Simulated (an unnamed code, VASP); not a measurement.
**SbAs in two plane-wave programs**

Wanted: the spread between two codes on one cell, functional and k mesh. The cell is taken from a series of runs on this material, whose earlier steps may have relaxed, scaled, displaced or heated it; both programs get it as it stands.

Program: the unnamed code. Level of theory: plane waves, with VASP 6.6.1 beside it; LDA. Results are calculated unless marked as measured.

**1. The starting structure**

It takes space group R3m (No. 160, trigonal). The conventional cell has a = 4.030 Å, b = 4.030 Å, c = 10.438 Å, α = 90.00°, β = 90.00°, γ = 120.00°. Nearest to Sb lie 6 As at 2.72 to 3.12 Å. Nearest to As lie 6 Sb at 2.72 to 3.12 Å. Farther neighbours are not listed.

**2. The unnamed code: relaxation of cell and atoms, LDA**

The unnamed code runs on its default PAW (the set named soft_2) files.

The relaxed volume is the usual yardstick between codes: in a stiff, nearly cubic crystal its relative difference is about their pressure difference at one cell divided by the bulk modulus.

Contents of input.yaml:

```yaml
crystal:
  lattice:
    - [2.0150249068, 1.1633751724, 3.4792612432]
    - [-2.0150249068, 1.1633751724, 3.4792612432]
    - [0.0, -2.3267503448, 3.4792612432]
  atoms:
    - { symbol: Sb, position: [0.2340100823, 0.2340100823, 0.2340100823] }
    - { symbol: As, position: [0.7659879177, 0.7659879177, 0.7659879177] }
kpoints:
  mp_grid: { grid: [15, 15, 15] }
hamiltonian:
  xc: lda
scf:
  occupations: { method: gaussian, width: 0.1 }
output:
  forces: true
  stress: true
  eigenvalues: true
  write_density: true
  write_potential: true
  elf: true
  volumetric_format: npy
relax:
  adjacent_minimum: "off"
  f_tol: 0.005
  max_steps: 80
  cell: { stress_tol: 0.05 }
```

Started as:

```bash
$ dft run input.yaml --threads 8 --pin off --max-ram 14336MiB --backend cpu --events-out ev --progress --plain --runs-dir out
```

Numbers of over 12 decimals in the logs are rounded to 6 here.

What it wrote:

```text
Engine: dft, aarch64-unknown-linux-gnu
Pseudopotentials: kind: paw
Pseudopotential: Sb, paw, valence charge 15, recommended cutoff 420 eV (normal), Sb.paw
Pseudopotential: As, paw, valence charge 15, recommended cutoff 420 eV (normal), As.paw
Functional definition: SPW92
  exchange = slater_x
  correlation = pw_c
Crystal: 2 atoms, lattice volume = 48.937 Å³
Basis set: ecut = 420 eV, 953 PW (Γ)
Bands: 19, of which v1, the nominal top of the filled ones, is band 15 counted from 1 (14 counted from 0)
Symmetry: 6 space group operations
Space group: R3m (ITA 160), of the structure as read, at distance tolerance 3.7e-5 Å
k-points: 344 of 3375 (time reversal used)
Non-local potential: Sb, projectors of the file, l = 0: 2, l = 1: 2, l = 2: 2, l = 3: 2
Non-local potential: As, projectors of the file, l = 0: 2, l = 1: 2, l = 2: 3, l = 3: 1
PAW form: soft (Blöchl's): semilocal exchange-correlation on the pseudo side does not see the compensation charge
PAW frozen core: Sb, regenerated for the run's functional, and the local potential with it (the file was generated under x = pbe(κ = 0.804, μ = 0.219515), c = pbe(β = 0.066725))
PAW frozen core: As, regenerated for the run's functional, and the local potential with it (the file was generated under x = pbe(κ = 0.804, μ = 0.219515), c = pbe(β = 0.066725))
PAW one-centre angular grid: Sb, 590 points (default); XC on 64 Gauss nodes
PAW one-centre angular grid: As, 590 points (default); XC on 64 Gauss nodes
Initial density: superposition of atomic densities (neutral atoms: chi_scale 0, normalization atom), corrected by the library's trained network
Initial wavefunctions: pseudopotential atomic-orbital guess
Functional: x = slater, c = lda
SCF iter   1: F=—  HF=-11109.513639 eV  |F-HF|=—  |Δ(HF+E_count)|=         —  Δρ=6.00e-3  dr2=1.14e-2  ethr=1.77e-3  ⟨swp⟩=5.6  Hψ=32160  notcnv=0
preconditioner: auto → Kerker (q_TF=auto, 2.515 Å⁻¹)  [metal: Δε(μ)=0.013 eV  Ē_g=9.562 eV  σ=0.100 eV  W_gap=0.07  n_scr=14 (ndim 8)  ℏωp=16.8 eV  f_vac=0.001  D(μ)=0.20/eV (n_scr^D=0)]
SCF iter   2: F=—  HF=-11109.509208 eV  |F-HF|=—  |Δ(HF+E_count)|=   4.43e-3  Δρ=3.57e-3  dr2=3.73e-3  ethr=3.78e-5  ⟨swp⟩=1.4  Hψ=9508  notcnv=0
SCF iter   3: F=—  HF=-11109.507963 eV  |F-HF|=—  |Δ(HF+E_count)|=   1.24e-3  Δρ=5.89e-4  dr2=2.67e-4  ethr=1.24e-5  ⟨swp⟩=2.0  Hψ=8280  notcnv=0
SCF iter   4: F=—  HF=-11109.507840 eV  |F-HF|=—  |Δ(HF+E_count)|=   1.23e-4  Δρ=3.00e-4  dr2=5.60e-5  ethr=8.89e-7  ⟨swp⟩=2.0  Hψ=11691  notcnv=0
SCF iter   5: F=—  HF=-11109.507818 eV  |F-HF|=—  |Δ(HF+E_count)|=   2.19e-5  Δρ=1.12e-4  dr2=3.27e-6  ethr=1.87e-7  ⟨swp⟩=2.7  Hψ=11526  notcnv=0
SCF iter   6: F=—  HF=-11109.507815 eV  |F-HF|=—  |Δ(HF+E_count)|=   2.68e-6  Δρ=3.66e-5  dr2=9.50e-7  ethr=1.09e-8  ⟨swp⟩=2.0  Hψ=11699  notcnv=0
SCF iter   7: F=—  HF=-11109.507815 eV  |F-HF|=—  |Δ(HF+E_count)|=   3.62e-7  Δρ=1.20e-5  dr2=1.24e-7  ethr=3.17e-9  ⟨swp⟩=2.0  Hψ=10797  notcnv=0
SCF iter   8: F=-11109.507815 eV  HF=-11109.507815 eV  |F-HF|=1.10e-9  |Δ(HF+E_count)|=   1.90e-8  Δρ=3.09e-6  dr2=6.24e-9  ethr=3.33e-10  ⟨swp⟩=8.1  Hψ=37344  notcnv=0
SCF 1 converged in 8 iterations: F = -11109.507815 eV  dr2 = 6.24e-9
  greatest PAW one-centre occupation: 0.999 electrons in one spin orbital (limit 2), on the As atom at site 1 (counted from 0), in its partial waves of l = 2
relax step   1: F+E_penalty+E_count = -11109.50781492 eV  Δ(F+E_penalty+E_count) = +0.000e0 eV  max|allowed force component| = 2.033e-4 eV/Å  Δτ_max = 0.0000 Å  P = -0.004 GPa  Ω = 48.937 Å³  (8 SCF iters, dr2 threshold 1.00e-7 eV, accepted)
Initial density: handed on by an earlier stage of this run
Initial wavefunctions: pseudopotential atomic-orbital guess (no wavefunctions were taken with the density)
iter 1 solved again at ethr=2.37e-7 eV; its pass at ethr=3.10e-3 eV (dr2=7.12e-5 eV) is discarded
SCF iter   1: F=—  HF=-11109.507815 eV  |F-HF|=—  |Δ(HF+E_count)|=         —  Δρ=3.35e-6  dr2=6.68e-9  ethr=2.37e-7  ⟨swp⟩=2.6  Hψ=47169  notcnv=0
eigensolver tolerance schedule: the retry pair's looser diagonalisation over-reported the residual by 10662.97 of it (diagonalisation noise at 4.46 of the residual, at the tolerance the schedule requests for it); recorded, not acted on — ethr = c·dr2/N_el stays at c = 1.0e-1
preconditioner: auto → Kerker (q_TF=auto, 2.515 Å⁻¹)  [metal: Δε(μ)=0.013 eV  Ē_g=9.559 eV  σ=0.100 eV  W_gap=0.07  n_scr=14 (ndim 8)  ℏωp=16.8 eV  f_vac=0.000  D(μ)=0.20/eV (n_scr^D=0)]
SCF iter   2: F=—  HF=-11109.507815 eV  |F-HF|=—  |Δ(HF+E_count)|=   1.29e-7  Δρ=2.07e-6  dr2=3.38e-9  ethr=2.23e-11  ⟨swp⟩=3.1  Hψ=14111  notcnv=0
SCF iter   3: F=—  HF=-11109.507815 eV  |F-HF|=—  |Δ(HF+E_count)|=  2.33e-10  Δρ=1.11e-6  dr2=1.05e-9  ethr=1.13e-11  ⟨swp⟩=1.0  Hψ=6536  notcnv=0
SCF iter   4: F=—  HF=-11109.507815 eV  |F-HF|=—  |Δ(HF+E_count)|=  1.27e-11  Δρ=3.39e-7  dr2=6.24e-11  ethr=3.51e-12  ⟨swp⟩=2.1  Hψ=11174  notcnv=0
SCF iter   5: F=-11109.507815 eV  HF=-11109.507815 eV  |F-HF|=5.46e-12  |Δ(HF+E_count)|=  2.36e-11  Δρ=1.82e-7  dr2=1.75e-11  ethr=1.00e-12  ⟨swp⟩=6.1  Hψ=29030  notcnv=0
SCF 2 converged in 5 iterations: F = -11109.507815 eV  dr2 = 1.75e-11
relax step   2: F+E_penalty+E_count = -11109.50781493 eV  Δ(F+E_penalty+E_count) = -9.404e-10 eV  max|allowed force component| = 2.051e-4 eV/Å  Δτ_max = 0.0000 Å  P = -0.004 GPa  Ω = 48.937 Å³  stress off target by 9.84e-3 GPa  SCF on the basis re-selected at this cell (its energy is not comparable with the rows above)  (5 SCF iters)
basis re-selected at this cell: Δ(F+E_penalty+E_count) = -9.404e-10 eV, ΔP = -0.000 GPa vs the last step (what re-selecting the basis moved, of the pressure what is left beyond the Pulay correction that the steps carried, after the strain that the cell walked since its last selection, with what the two solves' SCF thresholds leave and, on support functions, any second-order correction that the steps lacked; it is no  [...]
SCF converged after 5 iterations
Free energy (F): -11109.507815 eV
Harris-Foulkes:  -11109.507815 eV  (|F-HF|=5.46e-12)
Internal energy: -11109.506798 eV  (E = F + TS)
E sigma→0 (E₀):  -11109.507307 eV
Entropy (-TS):   -0.001017 eV (-0.508 meV/atom)
Fermi energy:    10.774410 eV
--- Per-component energies (eV) ---
  E_band       = -389.395381
  E_kinetic    = 312.540745
  E_local      = -3199.088300  (includes V_loc(G=0)·N_el)
  E_nonlocal   = -299.213128
  E_hartree    = 1620.626557
  E_xc         = -217.683569
  E_vxc        = -177.943348  (∫ρ·V_xc dr)
  E_paw        = -6179.442745  (= ΣΔE_a)
  E_vpaw       = -266.944384  (= ΣTr[D̂ρ^β])
  E_aug_tail   = 0.000007  (compensation charges beyond the density's cutoff)
  E_ewald      = -3149.880419
  E_core_change = 2.634054  (= ΣΔE_core)
  E_smearing   = -0.001017  (= −TS)
  E_closure    = 0.000000  (closes the sum)
  Σ components = -11109.507815   (vs F -11109.507815, Δ=0.00e0)
--- Forces (eV/Å), atoms counted from 1 ---
  atom   1  Sb    -0.00000000    -0.00000000    -0.00020519
  atom   2  As     0.00000000     0.00000000     0.00020496
  max |Σ_I F_I| component: 2.36e-7 eV/Å
--- Stress (GPa, compression-positive) ---
       -0.001701       0.000000      -0.000000
       -0.000000      -0.001701      -0.000000
       -0.000000       0.000000      -0.009836
  P = ⅓ Tr σ = -0.0044 GPa (-0.044 kbar)
--- Band table (eV; the first three rows and the last of 344) ---
  k-point 0: bands = [... 11 lower, 5.6492, 8.6388, 8.8534, 8.8534, 13.3187, 14.0144, 14.0144, 16.5661]
  k-point 1: bands = [... 11 lower, 5.3925, 8.6610, 8.8409, 8.9573, 13.2833, 13.8501, 13.8681, 16.2832]
  k-point 2: bands = [... 11 lower, 4.7508, 8.6674, 8.8089, 9.2205, 13.0973, 13.4377, 13.4681, 15.9618]
  k-point 343: bands = [... 11 lower, 1.0540, 8.4880, 9.1320, 10.4122, 11.1121, 11.3011, 12.7963, 18.4267]
--- Relaxed structure (1 steps of the walk, 1 accepted, 1 SCFs on fresh bases) ---
  F+E_penalty+E_count = -11109.50781493 eV   max|allowed force component| = 2.051e-4 eV/Å   (the final SCF, on the basis selected at the relaxed cell)
  cell:  # Å, volume = 48.9371 Å³
    - [2.015025, 1.163375, 3.4792612432]
    - [-2.015025, 1.163375, 3.4792612432]
    - [0.0, -2.326750, 3.4792612432]
  atoms:
    - { symbol: Sb, position: [0.2340100823, 0.2340100823, 0.2340100823] }
    - { symbol: As, position: [0.765988, 0.765988, 0.765988] }
```

Wall time 7.8 s (8 threads of Arm Neoverse V2, shared host); peak memory 0.7 GiB.

**3. VASP: relaxation of cell and atoms, LDA**

The same cell, functional (in two slightly different forms), mesh and smearing now go to VASP, with its own data sets.

Lines of VASP's logs that name or quote its potential files are left out.

Contents of INCAR:

```
SYSTEM = SbAs
PREC = Accurate
ENCUT = 500
EDIFF = 1E-07
NELM = 120
ISMEAR = 0
SIGMA = 0.1
LREAL = .FALSE.
ALGO = Normal
GGA = CA
NBANDS = 11
LORBIT = 11
LWAVE = .FALSE.
LCHARG = .FALSE.
ISIF = 3
IBRION = 2
NSW = 80
EDIFFG = -0.005
LASPH = .TRUE.
GGA_COMPAT = .FALSE.
NELMIN = 4
```

Contents of POSCAR:

```
SbAs
1.0
    2.0150250000      1.1633750000      3.4792610000
   -2.0150250000      1.1633750000      3.4792610000
    0.0000000000     -2.3267500000      3.4792610000
Sb As
1 1
Direct
    0.2340101341      0.2340101341      0.2340101341
    0.7659879497      0.7659879497      0.7659879497
```

Contents of KPOINTS:

```
Automatic mesh
0
Gamma
15 15 15
0 0 0
```

The projector-augmented-wave data sets are Sb and As (LDA family, release 64).

Started as:

```bash
$ mpirun -np 1 vasp_std
```

What it wrote:

```text
[banner, memory and clock lines left out]
running    1 mpi-ranks, on    1 nodes
 distrk:  each k-point on    1 cores,    1 groups
 distr:  one band on    1 cores,    1 groups

 POSCAR found type information on POSCAR SbAs
 POSCAR found :  2 types and       2 ions
 LDA part: xc-table for (Slater(with rela. corr.)+CA(PZ))
 , standard interpolation
 POSCAR, INCAR and KPOINTS ok, starting setup
 FFT: planning ... GRIDC
 FFT: planning ... GRID_SOFT
 FFT: planning ... GRID
 WAVECAR not read
 entering main loop
       N       E                     dE             d eps       ncg     rms          rms(c)
DAV:   1     0.336167025080E+02    0.33617E+02   -0.37883E+03  7568   0.716E+02
DAV:   2    -0.835413745055E+01   -0.41971E+02   -0.40645E+02 10565   0.114E+02
DAV:   3    -0.102985338808E+02   -0.19444E+01   -0.19323E+01  9054   0.284E+01
DAV:   4    -0.103138008407E+02   -0.15267E-01   -0.15262E-01  8639   0.298E+00
DAV:   5    -0.103139360609E+02   -0.13522E-03   -0.13522E-03  8772   0.303E-01    0.343E+00
DAV:   6    -0.102361260071E+02    0.77810E-01   -0.25260E-01  7997   0.176E+00    0.210E+00
DAV:   7    -0.102274345067E+02    0.86915E-02   -0.30983E-02  8912   0.887E-01    0.724E-01
DAV:   8    -0.102253041596E+02    0.21303E-02   -0.38442E-03  7997   0.298E-01    0.912E-02
DAV:   9    -0.102252423534E+02    0.61806E-04   -0.59542E-04  8507   0.130E-01    0.477E-02
DAV:  10    -0.102252426051E+02   -0.25177E-06   -0.26225E-05  8807   0.334E-02    0.239E-02
DAV:  11    -0.102252422665E+02    0.33865E-06   -0.14046E-05  8216   0.147E-02    0.461E-03
DAV:  12    -0.102252422154E+02    0.51107E-07   -0.10630E-06  8303   0.621E-03    0.318E-03
DAV:  13    -0.102252422210E+02   -0.56479E-08   -0.52133E-08  4426   0.134E-03
   1 F= -.10225242E+02 E0= -.10224730E+02  d E =-.102252E+02
[...]
2 F= -.10225430E+02 E0= -.10224914E+02  d E =-.187646E-03
[...]
3 F= -.10225577E+02 E0= -.10225062E+02  d E =-.334443E-03
[...]
4 F= -.10225640E+02 E0= -.10225128E+02  d E =-.637931E-04
[...]
5 F= -.10225711E+02 E0= -.10225203E+02  d E =-.133864E-03
 curvature:  -1.78 expect dE=-0.146E-04 dE for cont linesearch -0.232E-09
 trial: gam= 0.11381 g(F)=  0.515E-06 g(S)=  0.772E-05 ort = 0.107E-06 (trialstep = 0.140E+01)
 search vector abs. value=  0.938E-05
 bond charge predicted
       N       E                     dE             d eps       ncg     rms          rms(c)
DAV:   1    -0.102257200162E+02   -0.93910E-05   -0.33171E-04  8435   0.101E-01    0.911E-03
DAV:   2    -0.102257190844E+02    0.93179E-06   -0.12837E-05  8168   0.237E-02    0.514E-03
DAV:   3    -0.102257182710E+02    0.81338E-06   -0.23502E-06  8911   0.792E-03    0.913E-04
DAV:   4    -0.102257182721E+02   -0.11074E-08   -0.18649E-07  6391   0.289E-03
   6 F= -.10225718E+02 E0= -.10225210E+02  d E =-.774500E-05
 trial-energy change:   -0.000008  1 .order   -0.000008   -0.000012   -0.000004
 step:   2.1125(harm=  2.1125)  dis= 0.00007  next Energy=   -10.225719 (dE=-0.871E-05)
 reached required accuracy - stopping structural energy minimisation
```

Hardware: 1 MPI rank of Intel Xeon Platinum 8259CL at 2.50GHz (Skylake/Cascade Lake), shared host.

OUTCAR, selected parts (step 3):

```text
ion  position               nearest neighbor table
   1  0.234  0.234  0.234-   2 2.72   2 2.72   2 2.72   2 3.12   2 3.12   2 3.12
   2  0.766  0.766  0.766-   1 2.72   1 2.72   1 2.72   1 3.12   1 3.12   1 3.12

  LATTYP: Found a trigonal (rhomboedric) cell.
 ALAT       =     4.1855733475
 COS(alpha) =     0.5364666784

 Subroutine GETGRP returns: Found  6 space group operations
 (whereof  6 operations were pure point group operations)

The static configuration has the point symmetry C_3v.

 Found    344 irreducible k-points:

   k-points           NKPTS =    344   k-points in BZ     NKDIM =    344   number of bands    NBANDS=     11

   dimension x,y,z NGX =    32 NGY =   32 NGZ =   32
   dimension x,y,z NGXF=    64 NGYF=   64 NGZF=   64

   ENCUT  =  500.0 eV  36.75 Ry    6.06 a.u.   7.63  7.63  7.63*2*pi/ulx,y,z

   NELECT =      10.0000    total number of electrons

 k-points in reciprocal lattice and weights: Automatic mesh
   0.00000000  0.00000000  0.00000000       0.000
   0.06666667 -0.00000000  0.00000000       0.002
   0.13333333 -0.00000000  0.00000000       0.002
   0.20000000 -0.00000000  0.00000000       0.002
   0.26666667 -0.00000000  0.00000000       0.002
   0.33333333 -0.00000000  0.00000000       0.002
   0.40000000 -0.00000000  0.00000000       0.002
   0.46666667 -0.00000000  0.00000000       0.002
   0.06666667  0.06666667  0.00000000       0.002
[...]
0.46666667  0.46666667  0.46666667       0.001
  -0.46666667  0.46666667  0.46666667       0.002

 average (electrostatic) potential at core
       1 -87.0558       2 -51.4063

 E-fermi :   6.9386

 k-point     1 :       0.0000    0.0000    0.0000
  band No.  band energies     occupation
      1      -7.0582      2.00000
      2       1.8830      2.00000
      3       4.8133      2.00000
      4       5.0176      2.00000
      5       5.0176      2.00000
      6       9.5152      0.00000
      7      10.1874      0.00000
      8      10.1874      0.00000
      9      12.5929      0.00000
     10      12.5929      0.00000
    ...

 k-point     2 :       0.0667   -0.0000    0.0000
  band No.  band energies     occupation
      1      -7.0040      2.00000
      2       1.6200      2.00000
      3       4.8350      2.00000
      4       5.0063      2.00000
      5       5.1307      2.00000
      6       9.4725      0.00000
      7      10.0248      0.00000
      8      10.0361      0.00000
      9      12.3394      0.00000
     10      12.5894      0.00000
    ...

 k-point     3 :       0.1333   -0.0000    0.0000
  band No.  band energies     occupation
      1      -6.8421      2.00000
      2       0.9676      2.00000
      3       4.8433      2.00000
      4       4.9778      2.00000
      5       5.4080      2.00000
      6       9.2724      0.00000
      7       9.6109      0.00000
      8       9.6251      0.00000
      9      12.0462      0.00000
     10      12.6052      0.00000
    ...

  Total        0.0001825      0.0001825     -0.0077566      0.0000000      0.0000000      0.0000000
  in kB        0.0059659      0.0059659     -0.2535878      0.0000000      0.0000000      0.0000000
  external PRESSURE =      -0.0805520 kB  Pullay stress =       0.0000000 kB

  energy-cutoff  :      500.00
  volume of cell :       49.01
      direct lattice vectors                 reciprocal lattice vectors
     2.018146841  1.165177395  3.473407479     0.247752042  0.143039736  0.095967241
    -2.018146841  1.165177395  3.473407479    -0.247752042  0.143039736  0.095967241
    -0.000000000 -2.330354790  3.473407479     0.000000000 -0.286079472  0.095967241

 POSITION                                       TOTAL-FORCE (eV/Angst)
 -----------------------------------------------------------------------------------
     -0.00000      0.00000      2.44448         0.000000     -0.000000     -0.001827
     -0.00000      0.00000      7.97572        -0.000000      0.000000      0.001827
 -----------------------------------------------------------------------------------
    total drift:                               -0.000000     -0.000001      0.000015

  FREE ENERGIE OF THE ION-ELECTRON SYSTEM (eV)
  ---------------------------------------------------
  free  energy   TOTEN  =       -10.2257182721 eV

  energy  without entropy=      -10.2247016541  energy(sigma->0) =      -10.22520996

 reached required accuracy - stopping structural energy minimisation

 total charge
# of ion       s       p       d       tot
------------------------------------------
    1        1.236   1.119   0.052   2.406
    2        1.298   1.401   0.040   2.738
--------------------------------------------------
tot          2.534   2.520   0.091   5.145

[... 3 further parts left out ...]
```

The run keeps the 6 symmetry operations of its start, so it cannot find a distortion of lower symmetry.

**4. Comparison**

Known differences besides the potentials themselves: the two LDA forms differ slightly; the data sets hold 30 valence electrons in the unnamed code (on its default PAW (the set named soft_2) files) and 10 in VASP; the cutoff is 420 eV in the unnamed code and 500 eV in VASP; VASP's log shows a relativistic correction to its local exchange, the unnamed code's none; the unnamed code adds a Pulay correction to the stress that steers its cell, VASP none. Total energies have different zeros and are not compared.

Both answers:

```csv
quantity,unnamed code,VASP,difference
volume (Å³),48.94,49.01,-0.14 %
"edge a after relaxation, in the typed setting (Å)",4.186,4.183,+0.07 %
```

**5. Outcome**

| Item | Value |
| --- | --- |
| difference in volume (relaxation of cell and atoms, LDA) | -0.14 % |

What this shows: The difference in volume is -0.14 % (relaxation of cell and atoms, LDA), within the 1.2 % picked in this series as the mark of a large difference, as far as the stopping tolerances let one tell. The data sets hold unlike numbers of valence electrons (30 in the unnamed code and 10 in VASP), so part of the differences may come from the potentials. How closely two codes agree says nothing of how well the functional describes the real material.

[Lines on the potential files, build, host, timing and source positions are cut from VASP's logs without a mark.]

[Logs are printed without paths, hosts, clocks, repeated set-up lines and the standing remarks that a program may print on its own settings, such as how far it seeks lower states.]

[Hosts, paths, dates, database ids (printed as entryN), source tags and the programs' standing remarks are cut or masked in the printed files.]

[VASP runs that did not converge can be left out without a line of their own.]
